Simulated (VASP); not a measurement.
# Rb2AgBiI6 (Fm-3m) in VASP: single point with PBEsol

Aim: the single point of Rb2AgBiI6 with PBEsol.

Everything below comes from runs of VASP 6.6.1. Logs are shortened: lines on timing, memory, paths and dates and some standing lists are left out, and cuts for length are marked.

### 1 The cell of the first run

The structure is cubic, space group Fm-3m (No. 225). The conventional cell has a = 11.905 Å, b = 11.905 Å, c = 11.905 Å, α = 90.00°, β = 90.00°, γ = 90.00°. Rb (site symmetry -43m) has 12 I at 4.21 Å and 4 Bi at 5.15 Å and 4 Ag at 5.15 Å within 5.5 Å. Within 3.8 Å of Ag (site symmetry m-3m) lie 6 I at 2.91 Å. Within 4.0 Å of Bi (site symmetry m-3m) lie 6 I at 3.04 Å. Within 3.8 Å of I (site symmetry 4mm) lie 1 Ag at 2.91 Å and 1 Bi at 3.04 Å.

### 2 Single point, PBEsol

Contents of INCAR:

```
SYSTEM = Rb2AgBiI6
PREC     = Accurate       ! precision mode
ENCUT    = 520            ! plane-wave cutoff, eV
EDIFF    = 1E-6           ! SCF threshold, eV
ISMEAR   = 0              ! smearing method
SIGMA    = 0.05           ! smearing width, eV
LREAL    = .False.        ! projectors in reciprocal space
LASPH    = .True.         ! aspherical terms in the spheres
NELM     = 60             ! most SCF steps
ALGO     = Normal         ! electronic algorithm
ISIF     = 2              ! what is computed and relaxed
LWAVE    = .False.        ! write WAVECAR
LCHARG   = .False.        ! write CHGCAR
GGA      = PS             ! functional
NBANDS   = 54             ! bands
```

Contents of KPOINTS:

```
regular mesh
0
Gamma
  4 4 4
  0 0 0
```

Contents of POSCAR:

```
Rb2AgBiI6
1.0
    0.0000000000      5.9524590980      5.9524590980
    5.9524590980      0.0000000000      5.9524590980
    5.9524590980      5.9524590980      0.0000000000
Rb Ag Bi I
2 1 1 6
Direct
    0.7500000000      0.7500000000      0.7500000000
    0.2500000000      0.2500000000      0.2500000000
    0.5000000000      0.5000000000      0.5000000000
    0.0000000000      0.0000000000      0.0000000000
    0.7444290488      0.2555709512      0.2555709512
    0.2555709512      0.2555709512      0.7444290488
    0.2555709512      0.7444290488      0.7444290488
    0.2555709512      0.7444290488      0.2555709512
    0.7444290488      0.2555709512      0.7444290488
    0.7444290488      0.7444290488      0.2555709512
```

Potentials or basis: VASP PAW PBE potentials, release 64 (Rb_sv, Ag, Bi_d, I).

On the command line:

```sh
> cat potpaw_PBE.64/Rb_sv/POTCAR potpaw_PBE.64/Ag/POTCAR potpaw_PBE.64/Bi_d/POTCAR potpaw_PBE.64/I/POTCAR > POTCAR
> mpirun -np 1 vasp_std > vasp.out
```

OUTCAR:

```text
SYSTEM = Rb2AgBiI6
   PREC = Accurate
   ENCUT = 520
   EDIFF = 1E-6
   ISMEAR = 0
   LREAL = .False.
   LASPH = .True.
   NELM = 60
   ISIF = 2
   GGA = PS

 ion  position               nearest neighbor table
   1  0.750  0.750  0.750-   6 4.21   7 4.21   8 4.21   5 4.21   6 4.21   9 4.21   5 4.21   8 4.21
                            10 4.21   7 4.21   9 4.21  10 4.21
   2  0.250  0.250  0.250-   5 4.21   6 4.21   8 4.21   6 4.21   7 4.21   9 4.21   7 4.21   8 4.21
                            10 4.21   5 4.21   9 4.21  10 4.21
   3  0.500  0.500  0.500-   5 2.91   6 2.91   7 2.91   8 2.91   9 2.91  10 2.91
   4  0.000  0.000  0.000-   5 3.04   6 3.04   7 3.04   8 3.04   9 3.04  10 3.04
   5  0.744  0.256  0.256-   3 2.91   4 3.04   2 4.21   2 4.21   1 4.21   1 4.21
   6  0.256  0.256  0.744-   3 2.91   4 3.04   2 4.21   2 4.21   1 4.21   1 4.21
   7  0.256  0.744  0.744-   3 2.91   4 3.04   1 4.21   2 4.21   2 4.21   1 4.21
   8  0.256  0.744  0.256-   3 2.91   4 3.04   2 4.21   2 4.21   1 4.21   1 4.21
   9  0.744  0.256  0.744-   3 2.91   4 3.04   1 4.21   2 4.21   2 4.21   1 4.21
  10  0.744  0.744  0.256-   3 2.91   4 3.04   1 4.21   2 4.21   2 4.21   1 4.21

  LATTYP: Found a face centered cubic cell.
 ALAT       =    11.9049181960

  Lattice vectors:

 A1 = (   0.0000000000,   5.9524590980,   5.9524590980)
 A2 = (   5.9524590980,   0.0000000000,   5.9524590980)
 A3 = (   5.9524590980,   5.9524590980,   0.0000000000)

Analysis of symmetry for initial positions (statically):
=====================================================================
 Subroutine PRICEL returns:
 Original cell was already a primitive cell.

 Routine SETGRP: Setting up the symmetry group for a
 face centered cubic supercell.

 Subroutine GETGRP returns: Found 48 space group operations
 (whereof 48 operations were pure point group operations)
 out of a pool of 48 trial point group operations.

The static configuration has the point symmetry O_h .

Analysis of symmetry for dynamics (positions and initial velocities):
=====================================================================
 Subroutine PRICEL returns:
 Original cell was already a primitive cell.

 Routine SETGRP: Setting up the symmetry group for a
 face centered cubic supercell.

 Subroutine GETGRP returns: Found 48 space group operations
 (whereof 48 operations were pure point group operations)
 out of a pool of 48 trial point group operations.

The dynamic configuration has the point symmetry O_h .

 Subroutine INISYM returns: Found 48 space group operations
 (whereof 48 operations are pure point group operations),
 and found     1 'primitive' translations

----------------------------------------------------------------------------------------

                                     Primitive cell

  volume of cell :     421.8123

  direct lattice vectors                    reciprocal lattice vectors
     0.000000000  5.952459098  5.952459098    -0.083998897  0.083998897  0.083998897
     5.952459098  0.000000000  5.952459098     0.083998897 -0.083998897  0.083998897
     5.952459098  5.952459098  0.000000000     0.083998897  0.083998897 -0.083998897

  length of vectors
     8.418048386  8.418048386  8.418048386     0.145490358  0.145490358  0.145490358

  position of ions in fractional coordinates (direct lattice)
     0.750000000  0.750000000  0.750000000
     0.250000000  0.250000000  0.250000000
     0.500000000  0.500000000  0.500000000
     0.000000000  0.000000000  0.000000000
     0.744429049  0.255570951  0.255570951
     0.255570951  0.255570951  0.744429049
     0.255570951  0.744429049  0.744429049
     0.255570951  0.744429049  0.255570951
     0.744429049  0.255570951  0.744429049
     0.744429049  0.744429049  0.255570951

  ion indices of the primitive-cell ions
   primitive index   ion index
                 1           1
                 2           2
                 3           3
                 4           4
                 5           5
                 6           6
                 7           7
                 8           8
                 9           9
                10          10

----------------------------------------------------------------------------------------

 KPOINTS: regular mesh

Automatic generation of k-mesh.
 Grid dimensions read from file:
 generate k-points for:    4    4    4

 Generating k-lattice:

  Cartesian coordinates                     Fractional coordinates (reciprocal lattice)
    -0.020999724  0.020999724  0.020999724     0.250000000  0.000000000  0.000000000
     0.020999724 -0.020999724  0.020999724     0.000000000  0.250000000  0.000000000
     0.020999724  0.020999724 -0.020999724     0.000000000  0.000000000  0.250000000

  Length of vectors
     0.036372589  0.036372589  0.036372589

  Shift w.r.t. Gamma in fractional coordinates (k-lattice)
     0.000000000  0.000000000  0.000000000

 Subroutine IBZKPT returns following result:
 ===========================================

 Found      8 irreducible k-points:

 Following reciprocal coordinates:
            Coordinates               Weight
  0.000000  0.000000  0.000000      1.000000
  0.250000  0.000000  0.000000      8.000000
  0.500000  0.000000  0.000000      4.000000
  0.250000  0.250000  0.000000      6.000000
  0.500000  0.250000  0.000000     24.000000
 -0.250000  0.250000  0.000000     12.000000
  0.500000  0.500000  0.000000      3.000000
 -0.250000  0.500000  0.250000      6.000000
   k-points           NKPTS =      8   k-points in BZ     NKDIM =      8   number of bands    NBANDS=     54
   number of dos      NEDOS =    301   number of ions     NIONS =     10
   total plane-waves  NPLWV = 262144
   dimension x,y,z NGX =    64 NGY =   64 NGZ =   64
   dimension x,y,z NGXF=   128 NGYF=  128 NGZF=  128
   ions per type =               2   1   1   6
   NGX,Y,Z   is equivalent  to a cutoff of  12.64, 12.64, 12.64 a.u.
   NGXF,Y,Z  is equivalent  to a cutoff of  25.28, 25.28, 25.28 a.u.
 SYSTEM =  Rb2AgBiI6
   PREC   = accura    normal or accurate (medium, high low for compatibility)
   ISTART =      0    job   : 0-new  1-cont  2-samecut
   ICHARG =      2    charge: 1-file 2-atom 10-const
   ISPIN  =      1    spin polarized calculation?
   LNONCOLLINEAR =      F non collinear calculations
   LSORBIT =      F    spin-orbit coupling
   LASPH  =      T    aspherical Exc in radial PAW
   ENCUT  =  520.0 eV  38.22 Ry    6.18 a.u.  15.65 15.65 15.65*2*pi/ulx,y,z
   NELM   =     60;   NELMIN=  2; NELMDL= -5     # of ELM steps
   EDIFF  = 0.1E-05   stopping-criterion for ELM
   LREAL  =      F    real-space projection
   EDIFFG = 0.1E-04   stopping-criterion for IOM
   NSW    =      0    number of steps for IOM
   IBRION =     -1    ionic relax: 0-MD 1-quasi-New 2-CG
   NFREE  =      0    steps in history (QN), initial steepest desc. (CG)
   ISIF   =      2    stress and relaxation
   ISYM   =      2    0-nonsym 1-usesym 2-fastsym
   POTIM  = 0.5000    time-step for ionic-motion
   TEBEG  =    0.0;   TEEND  =   0.0 temperature during run
   PSTRESS=    0.0 pullay stress
   NELECT =      86.0000    total number of electrons
   NUPDOWN=      -1.0000    fix difference up-down
   EMIN   =  10.00;   EMAX   =-10.00  energy-range for DOS
   EFERMI =   0.00;   METHOD = LEGACY
   ISMEAR =     0;   SIGMA  =   0.05  broadening in eV -4-tet -1-fermi 0-gaus
   EFERMI_NEDOS =   21; number of points for ismear=-14 and -15
   IALGO  =     38    algorithm
   IMIX   =      4    mixing-type and parameters
     AMIX     =   0.40;   BMIX     =  1.00
     AMIX_MAG =   1.60;   BMIX_MAG =  1.00
  volume/ion in A,a.u.               =      42.18       284.65
  Fermi-wavevector in a.u.,A,eV,Ry     =   0.963536  1.820819 12.631668  0.928401
  Thomas-Fermi vector in A             =   2.093090
   LORBIT       =      0    0 simple, 1 ext, 2 COOP (PROOUT), +10 PAW based schemes
   GGA     = PS    functional components
   LHFCALC =     F    Hartree Fock is set to
   AEXX    =    0.0000 exact exchange contribution
   IVDW    =     0    specifies the selected vdW correction
   LEPSILON=     F    determine dielectric tensor
   LRPA    =     F    only Hartree local field effects (RPA)
 non-spin polarized calculation
 Gauss-broadening in eV      SIGMA  =   0.05
  energy-cutoff  :      520.00
  volume of cell :      421.81
 maximum number of plane-waves:     11393
 NGX is ok and might be reduce to    64
   NGX = 31   NGY = 31   NGZ = 31

 number of electron      86.0000009 magnetization

 Free energy of the ion-electron system (eV)
  ---------------------------------------------------
  ext. energy  EPLUGINS =         0.00000000
  ---------------------------------------------------
  free energy    TOTEN  =       -28.06866044 eV

  energy without entropy =      -28.06866044  energy(sigma->0) =      -28.06866044

 E-fermi :   2.4680     XC(G=0):  -7.9756

 val. band max:        2.1672558236   @ k =   0.5000   0.5000   0.0000
 cond. band min:       2.7726938255   @ k =   0.5000   0.0000   0.0000
 fundamental gap:      0.6054380019
 Fermi energy:         2.4680044593

 k-point     1 :       0.0000    0.0000    0.0000
  band No.  band energies     occupation
      1     -24.4219      2.00000
      2     -24.4216      2.00000
      3     -20.8862      2.00000
      4     -20.8862      2.00000
      5     -20.8582      2.00000
      6     -20.8582      2.00000
[... 46 lines left out ...]
     53       6.9588      0.00000
     54       6.9588      0.00000

 k-point     2 :       0.2500    0.0000    0.0000
  band No.  band energies     occupation
      1     -24.4219      2.00000
      2     -24.4216      2.00000
      3     -20.8862      2.00000
      4     -20.8862      2.00000
      5     -20.8582      2.00000
      6     -20.8582      2.00000
[... 46 lines left out ...]
     53       7.3523      0.00000
     54       7.3523      0.00000
[... 283 lines left out ...]
     53       7.9480      0.00000
     54       7.9666      0.00000

 k-point     8 :      -0.2500    0.5000    0.2500
  band No.  band energies     occupation
      1     -24.4217      2.00000
      2     -24.4217      2.00000
      3     -20.8862      2.00000
      4     -20.8862      2.00000
      5     -20.8582      2.00000
      6     -20.8582      2.00000
[... 46 lines left out ...]
     53       7.8605      0.00000
     54       7.8904      0.00000

------------------------ aborting loop because EDIFF is reached ----------------------------------------

  FORCE on cell =-STRESS in cart. coord.  units (eV):
  Direction    XX          YY          ZZ          XY          YZ          ZX
  --------------------------------------------------------------------------------------
  -------------------------------------------------------------------------------------
  Total       -0.0240222     -0.0240222     -0.0240222      0.0000000     -0.0000000      0.0000000
  in kB       -0.0912438     -0.0912438     -0.0912438      0.0000000     -0.0000000      0.0000000
  external PRESSURE =      -0.0912438 kB  Pullay stress =       0.0000000 kB

 VOLUME and BASIS-vectors are now :
 -----------------------------------------------------------------------------
  energy-cutoff  :      520.00
  volume of cell :      421.81
      direct lattice vectors                 reciprocal lattice vectors
     0.000000000  5.952459098  5.952459098    -0.083998897  0.083998897  0.083998897
     5.952459098  0.000000000  5.952459098     0.083998897 -0.083998897  0.083998897
     5.952459098  5.952459098  0.000000000     0.083998897  0.083998897 -0.083998897

 POSITION                                       TOTAL-FORCE (eV/Angst)
 -----------------------------------------------------------------------------------
      8.92869      8.92869      8.92869        -0.000000     -0.000000      0.000000
      2.97623      2.97623      2.97623        -0.000000     -0.000000     -0.000000
      5.95246      5.95246      5.95246        -0.000000      0.000000      0.000000
      0.00000      0.00000      0.00000        -0.000000     -0.000000     -0.000000
      3.04255      5.95246      5.95246         0.002809      0.000000      0.000000
      5.95246      5.95246      3.04255        -0.000000      0.000000      0.002809
      8.86237      5.95246      5.95246        -0.002809      0.000000      0.000000
      5.95246      3.04255      5.95246        -0.000000      0.002809      0.000000
      5.95246      8.86237      5.95246        -0.000000     -0.002809      0.000000
      5.95246      5.95246      8.86237        -0.000000      0.000000     -0.002809
 -----------------------------------------------------------------------------------
    total drift:                               -0.000000      0.000000      0.000000

  FREE ENERGIE OF THE ION-ELECTRON SYSTEM (eV)
  ---------------------------------------------------
  free  energy   TOTEN  =       -28.0686604440 eV

  energy  without entropy=      -28.0686604440  energy(sigma->0) =      -28.06866044
```

Wall time 4.9 min (1 thread of AMD EPYC 7R43 (Zen 3), shared host); peak memory 0.65 GiB.

Results:

| Quantity | Value |
| --- | --- |
| Free energy | -28.0687 eV |
| Pressure | 0.0 GPa |
| Band gap on the k mesh | 0.61 eV (least direct gap 1.48 eV) |

Forces in eV/Å, atoms in the order of the input:
```
Rb   0.000  0.000  0.000
Rb   0.000  0.000  0.000
Ag   0.000  0.000  0.000
Bi   0.000  0.000  0.000
I    0.003  0.000  0.000
I    0.000  0.000  0.003
I   -0.003  0.000  0.000
I    0.000  0.003  0.000
I    0.000 -0.003  0.000
I    0.000  0.000 -0.003
```

Caveat: the PAW data sets were made with another functional, which shifts forces and pressure a little; spin-orbit coupling is left out, which moves the levels of the heavy elements. A k mesh can miss the band edges.
